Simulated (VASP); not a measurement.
# PrSn3 (Pm-3m) in VASP: density of states with PBE

Aim: the density of states of PrSn3 with PBE.

Everything below comes from runs of VASP 6.6.1. Logs are shortened: lines on timing, memory, paths and dates and some standing lists are left out, and cuts for length are marked.

## 1. The crystal as given

It takes space group Pm-3m (No. 221, cubic). Conventional cell: a = 4.730 Å, b = 4.730 Å, c = 4.730 Å, α = 90.00°, β = 90.00°, γ = 90.00°. Sn (site symmetry 4/mmm) is surrounded by 8 Sn at 3.34 Å and 4 Pr at 3.34 Å. Sn (site symmetry 4/mmm) is surrounded by 4 Pr at 3.34 Å and 8 Sn at 3.34 Å. Pr (site symmetry m-3m) has 12 Sn at 3.34 Å as nearest neighbours.

## 2. Density of states, PBE, collinear spin, twin_end start

POSCAR

```
PrSn3
1.0
    4.7301645400      0.0000000000      0.0000000000
    0.0000000000      4.7301645400      0.0000000000
    0.0000000000      0.0000000000      9.4603290900
Sn Pr
6 2
Direct
    0.0000000000      0.5000000000      0.2500000000
    0.0000000000      0.5000000000      0.7500000000
    0.5000000000      0.0000000000      0.2500000000
    0.5000000000      0.0000000000      0.7500000000
    0.5000000000      0.5000000000      0.0000000000
    0.5000000000      0.5000000000      0.5000000000
    0.0000000000      0.0000000000      0.0000000000
    0.0000000000      0.0000000000      0.5000000000
```

INCAR.step1

```
PREC = Accurate
ENCUT = 520
EDIFF = 1E-6
ISMEAR = -1
SIGMA = 0.1
LREAL = F
LASPH = T
NELM = 150
ALGO = Normal
ISIF = 2
LWAVE = F
LCHARG = T
ISPIN = 2
MAGMOM = 0 0 0 0 -0.01 0.01 -2.4 2.4
LMAXMIX = 6
GGA = PE
ISYM = 0
NBANDS = 69
```

KPOINTS.step1

```
Automatic mesh
0
Gamma
  4 4 2
  0 0 0.5
```

INCAR.step2

```
PREC = Accurate
ENCUT = 520
EDIFF = 1E-6
ISMEAR = -5
SIGMA = 0.1
LREAL = F
LASPH = T
NELM = 150
ALGO = Normal
ISIF = 2
LWAVE = F
LCHARG = F
ISPIN = 2
MAGMOM = 0 0 0 0 -0.01 0.01 -2.4 2.4
LORBIT = 10
LMAXMIX = 6
GGA = PE
NEDOS = 2001
ICHARG = 11
ISYM = 0
```

KPOINTS.step2

```
Automatic mesh
0
Gamma
  6 6 3
```

Potentials or basis: VASP PAW PBE potentials, release 64 (Sn_d, Pr).

Started as:

```console
$ cat potpaw_PBE.64/Sn_d/POTCAR potpaw_PBE.64/Pr/POTCAR > POTCAR
$ cp INCAR.step1 INCAR
$ cp KPOINTS.step1 KPOINTS
$ mpirun -np 1 vasp_std > vasp.out
$ cp INCAR.step2 INCAR
$ cp KPOINTS.step2 KPOINTS
$ mpirun -np 1 vasp_std > vasp.out
```

OUTCAR:

```text
PREC = Accurate
   ENCUT = 520
   EDIFF = 1E-6
   ISMEAR = -5
   LREAL = F
   LASPH = T
   NELM = 150
   ISIF = 2
   ISPIN = 2
   LORBIT = 10
   GGA = PE
   ICHARG = 11
   ISYM = 0

 ion  position               nearest neighbor table
   1  0.000  0.500  0.250-   3 3.34   3 3.34   3 3.34   3 3.34   8 3.34   5 3.34   7 3.34   8 3.34
                             6 3.34   5 3.34   6 3.34   7 3.34
   2  0.000  0.500  0.750-   4 3.34   4 3.34   4 3.34   4 3.34   8 3.34   5 3.34   7 3.34   8 3.34
                             6 3.34   5 3.34   6 3.34   7 3.34
   3  0.500  0.000  0.250-   1 3.34   1 3.34   1 3.34   1 3.34   8 3.34   5 3.34   5 3.34   6 3.34
                             6 3.34   7 3.34   8 3.34   7 3.34
   4  0.500  0.000  0.750-   2 3.34   2 3.34   2 3.34   2 3.34   8 3.34   5 3.34   5 3.34   6 3.34
                             6 3.34   7 3.34   8 3.34   7 3.34
   5  0.500  0.500  0.000-   7 3.34   7 3.34   7 3.34   7 3.34   1 3.34   3 3.34   4 3.34   2 3.34
                             1 3.34   2 3.34   3 3.34   4 3.34
   6  0.500  0.500  0.500-   8 3.34   8 3.34   8 3.34   8 3.34   1 3.34   3 3.34   4 3.34   2 3.34
                             1 3.34   2 3.34   3 3.34   4 3.34
   7  0.000  0.000  0.000-   5 3.34   5 3.34   5 3.34   5 3.34   1 3.34   1 3.34   2 3.34   2 3.34
                             3 3.34   4 3.34   3 3.34   4 3.34
   8  0.000  0.000  0.500-   6 3.34   6 3.34   6 3.34   6 3.34   1 3.34   1 3.34   2 3.34   2 3.34
                             3 3.34   4 3.34   3 3.34   4 3.34

IMPORTANT INFORMATION: All symmetrisations will be switched off!
NOSYMM: (Re-)initialisation of all symmetry stuff for point group C_1.

----------------------------------------------------------------------------------------

                                     Primitive cell

  volume of cell :     211.6697

  direct lattice vectors                    reciprocal lattice vectors
     4.730164540  0.000000000  0.000000000     0.211409136  0.000000000  0.000000000
     0.000000000  4.730164540  0.000000000     0.000000000  0.211409136  0.000000000
     0.000000000  0.000000000  9.460329090     0.000000000  0.000000000  0.105704568

  length of vectors
     4.730164540  4.730164540  9.460329090     0.211409136  0.211409136  0.105704568

  position of ions in fractional coordinates (direct lattice)
     0.000000000  0.500000000  0.250000000
     0.000000000  0.500000000  0.750000000
     0.500000000  0.000000000  0.250000000
     0.500000000  0.000000000  0.750000000
     0.500000000  0.500000000  0.000000000
     0.500000000  0.500000000  0.500000000
     0.000000000  0.000000000  0.000000000
     0.000000000  0.000000000  0.500000000

  ion indices of the primitive-cell ions
   primitive index   ion index
[... 130 lines left out ...]
 E-fermi :   8.4841     XC(G=0): -10.6631

 val. band max:        8.5503163901   @ k =   0.0000   0.0000   0.0000
 cond. band min:       8.3203223183   @ k =   0.5000   0.5000   0.0000
 fundamental gap:     -0.2299940718
 Fermi energy:         8.4841302614

 spin component 1

 k-point     1 :       0.0000    0.0000    0.0000
  band No.  band energies     occupation
      1     -27.4602      1.00000
      2     -26.4519      1.00000
      3     -13.0249      1.00000
      4     -13.0243      1.00000
      5     -13.0239      1.00000
      6     -13.0230      1.00000
[... 1645 lines left out ...]
     65      10.0500      0.00000
     66      10.0823      0.00000

 [... further k-points ...]

 spin component 2

 k-point     1 :       0.0000    0.0000    0.0000
  band No.  band energies     occupation
      1     -27.4600      1.00000
      2     -26.4526      1.00000
      3     -13.0249      1.00000
      4     -13.0242      1.00000
      5     -13.0239      1.00000
      6     -13.0230      1.00000
[... 1645 lines left out ...]
     65      10.0487      0.00000
     66      10.1214      0.00000

 [... further k-points ...]

------------------------ aborting loop because EDIFF is reached ----------------------------------------

  FORCE on cell =-STRESS in cart. coord.  units (eV):
  Direction    XX          YY          ZZ          XY          YZ          ZX
  --------------------------------------------------------------------------------------
  -------------------------------------------------------------------------------------
  Total        1.0373155      0.9941171      1.1769529     -0.0008285      0.0131086      0.0075721
  in kB        7.8516823      7.5247031      8.9086304     -0.0062709      0.0992224      0.0573152
  external PRESSURE =       8.0950053 kB  Pullay stress =       0.0000000 kB

 VOLUME and BASIS-vectors are now :
 -----------------------------------------------------------------------------
  energy-cutoff  :      520.00
  volume of cell :      211.67
      direct lattice vectors                 reciprocal lattice vectors
     4.730164540  0.000000000  0.000000000     0.211409136  0.000000000  0.000000000
     0.000000000  4.730164540  0.000000000     0.000000000  0.211409136  0.000000000
     0.000000000  0.000000000  9.460329090     0.000000000  0.000000000  0.105704568

 POSITION                                       TOTAL-FORCE (eV/Angst)
 -----------------------------------------------------------------------------------
      0.00000      2.36508      2.36508        -0.000108      0.000207      0.000045
      0.00000      2.36508      7.09525         0.000118     -0.000206     -0.000041
      2.36508      0.00000      2.36508        -0.000086      0.000158      0.000671
      2.36508      0.00000      7.09525         0.000094     -0.000159     -0.000665
      2.36508      2.36508      0.00000         0.000010      0.000007      0.000006
      2.36508      2.36508      4.73016         0.000005      0.000000     -0.000001
      0.00000      0.00000      0.00000        -0.000018     -0.000026      0.000019
      0.00000      0.00000      4.73016        -0.000015      0.000020     -0.000034
 -----------------------------------------------------------------------------------
    total drift:                               -0.000036     -0.000001     -0.000006

  FREE ENERGIE OF THE ION-ELECTRON SYSTEM (eV)
  ---------------------------------------------------
  free  energy   TOTEN  =       -38.7840839286 eV

  energy  without entropy=      -38.7840839286  energy(sigma->0) =      -38.78408393

 total charge

# of ion       s       p       d       f       tot
--------------------------------------------------
    1        1.227   1.058   9.970   0.000  12.255
    2        1.227   1.058   9.970   0.000  12.255
    3        1.226   1.058   9.970   0.000  12.254
    4        1.226   1.058   9.970   0.000  12.254
    5        1.231   1.050   9.970   0.000  12.252
    6        1.231   1.051   9.970   0.000  12.252
    7        1.954   5.335   0.535   2.211  10.036
    8        1.954   5.335   0.535   2.211  10.036
--------------------------------------------------
tot         11.277  17.003  60.891   4.422  93.594

 magnetization (x)

# of ion       s       p       d       f       tot
--------------------------------------------------
    1       -0.000  -0.000  -0.000   0.000  -0.000
    2       -0.000  -0.000  -0.000   0.000  -0.000
    3        0.000   0.000   0.000   0.000   0.000
    4        0.000   0.000   0.000   0.000   0.000
    5        0.014  -0.011  -0.002   0.000   0.002
    6       -0.014   0.011   0.002   0.000  -0.002
    7        0.016   0.039  -0.061  -2.059  -2.064
    8       -0.016  -0.039   0.061   2.059   2.064
--------------------------------------------------
tot          0.000   0.000   0.000  -0.000   0.000
```

OSZICAR.step1:

```text
N       E                     dE             d eps       ncg     rms          rms(c)
DAV:   1     0.134872708476E+04    0.13487E+04   -0.47111E+04  4578   0.304E+03
DAV:   2     0.308748068586E+03   -0.10400E+04   -0.96859E+03  4896   0.727E+02
DAV:   3     0.249458185392E+01   -0.30625E+03   -0.29308E+03  6600   0.323E+02
[... 36 lines left out ...]
DAV:  40    -0.390102239791E+02   -0.63410E-05   -0.35009E-05  6080   0.400E-02    0.623E-02
DAV:  41    -0.390102207141E+02    0.32649E-05   -0.67543E-05  5648   0.529E-02    0.302E-02
DAV:  42    -0.390102370757E+02   -0.16362E-04   -0.83268E-06  5704   0.225E-02    0.274E-02
DAV:  43    -0.390102412508E+02   -0.41751E-05   -0.72274E-06  4712   0.235E-02    0.209E-02
DAV:  44    -0.390102411082E+02    0.14259E-06   -0.44439E-06  4168   0.191E-02
   1 F= -.39010241E+02 E0= -.38846274E+02  d E =-.327935E+00  mag=    -0.0005
```

It took 44 min on 1 thread of AMD EPYC 9R45 (Zen 5), shared host; peak memory 1.1 GiB.

What came out:

```yaml
Net_moment: 0.00 μB per cell
Site_moments: Sn -0.00, +0.00; Pr -2.06, +2.06 μB
Valence_electrons_inside_the_program's_atomic_spheres: Sn 12.26, 12.25; Pr 10.04
```

Levels at points of the mesh, in eV from the Fermi level:
Spin up:
```tsv
k point	band 51	band 52	band 53	band 54	band 55	band 56	band 57	band 58	band 59	band 60
(0.00, 0.00, 0.00)	-0.51	-0.51	-0.26	0.07	0.08	0.30	0.52	0.73	0.73	0.73
(0.50, 0.00, 0.00)	-0.73	-0.50	-0.43	-0.25	-0.20	0.10	0.20	0.25	0.39	0.52
(0.00, 0.50, 0.00)	-0.73	-0.50	-0.43	-0.25	-0.20	0.09	0.21	0.26	0.38	0.52
(0.50, 0.50, 0.00)	-1.44	-0.73	-0.28	-0.28	-0.25	-0.16	0.37	0.38	0.47	0.93
```
Spin down:
```
           k point  band 51  band 52  band 53  band 54  band 55  band 56  band 57  band 58  band 59  band 60
(0.00, 0.00, 0.00)    -0.51    -0.51    -0.26     0.06     0.08     0.30     0.52     0.73     0.73     0.73
(0.50, 0.00, 0.00)    -0.73    -0.50    -0.43    -0.25    -0.20     0.10     0.19     0.25     0.39     0.52
(0.00, 0.50, 0.00)    -0.73    -0.49    -0.44    -0.25    -0.20     0.09     0.22     0.26     0.38     0.52
(0.50, 0.50, 0.00)    -1.44    -0.73    -0.28    -0.28    -0.25    -0.16     0.37     0.39     0.47     0.93
```

States per cell in windows of 1 eV (zero at the Fermi level; states under -8 eV left out):
| from (eV) | up | down | Pr8_f_up | Pr7_f_down | Pr7_f_up | Pr8_f_down | Sn5_p_up | Sn6_p_down |
| --- | --- | --- | --- | --- | --- | --- | --- | --- |
| -8.0 | 1.58 | 1.58 | 0.00 | 0.00 | 0.00 | 0.00 | 0.01 | 0.01 |
| -7.0 | 1.58 | 1.58 | 0.00 | 0.00 | 0.00 | 0.00 | 0.01 | 0.01 |
| -6.0 | 0.93 | 0.93 | 0.00 | 0.00 | 0.00 | 0.00 | 0.01 | 0.01 |
| -5.0 | 0.12 | 0.12 | 0.00 | 0.00 | 0.00 | 0.00 | 0.01 | 0.01 |
| -4.0 | 1.48 | 1.48 | 0.00 | 0.00 | 0.00 | 0.00 | 0.08 | 0.08 |
| -3.0 | 3.11 | 3.11 | 0.02 | 0.02 | 0.01 | 0.01 | 0.17 | 0.17 |
| -2.0 | 2.31 | 2.31 | 0.08 | 0.08 | 0.01 | 0.01 | 0.12 | 0.12 |
| -1.0 | 3.99 | 3.99 | 1.99 | 1.99 | 0.05 | 0.05 | 0.09 | 0.09 |
| 0.0 | 6.59 | 6.59 | 4.17 | 4.16 | 0.25 | 0.25 | 0.12 | 0.12 |
| 1.0 | 4.65 | 4.60 | 0.33 | 0.33 | 2.89 | 2.86 | 0.06 | 0.05 |
| 2.0 | 0.00 | 0.00 | 0.00 | 0.00 | 0.00 | 0.00 | 0.00 | 0.00 |

Caveat: the magnetic or orbital state may not be the lowest; spin-orbit coupling is left out, which moves the levels of the heavy elements; without U or exact exchange the f levels are misplaced, which can shift volumes; tetrahedron occupations give inexact forces and stress in metals.
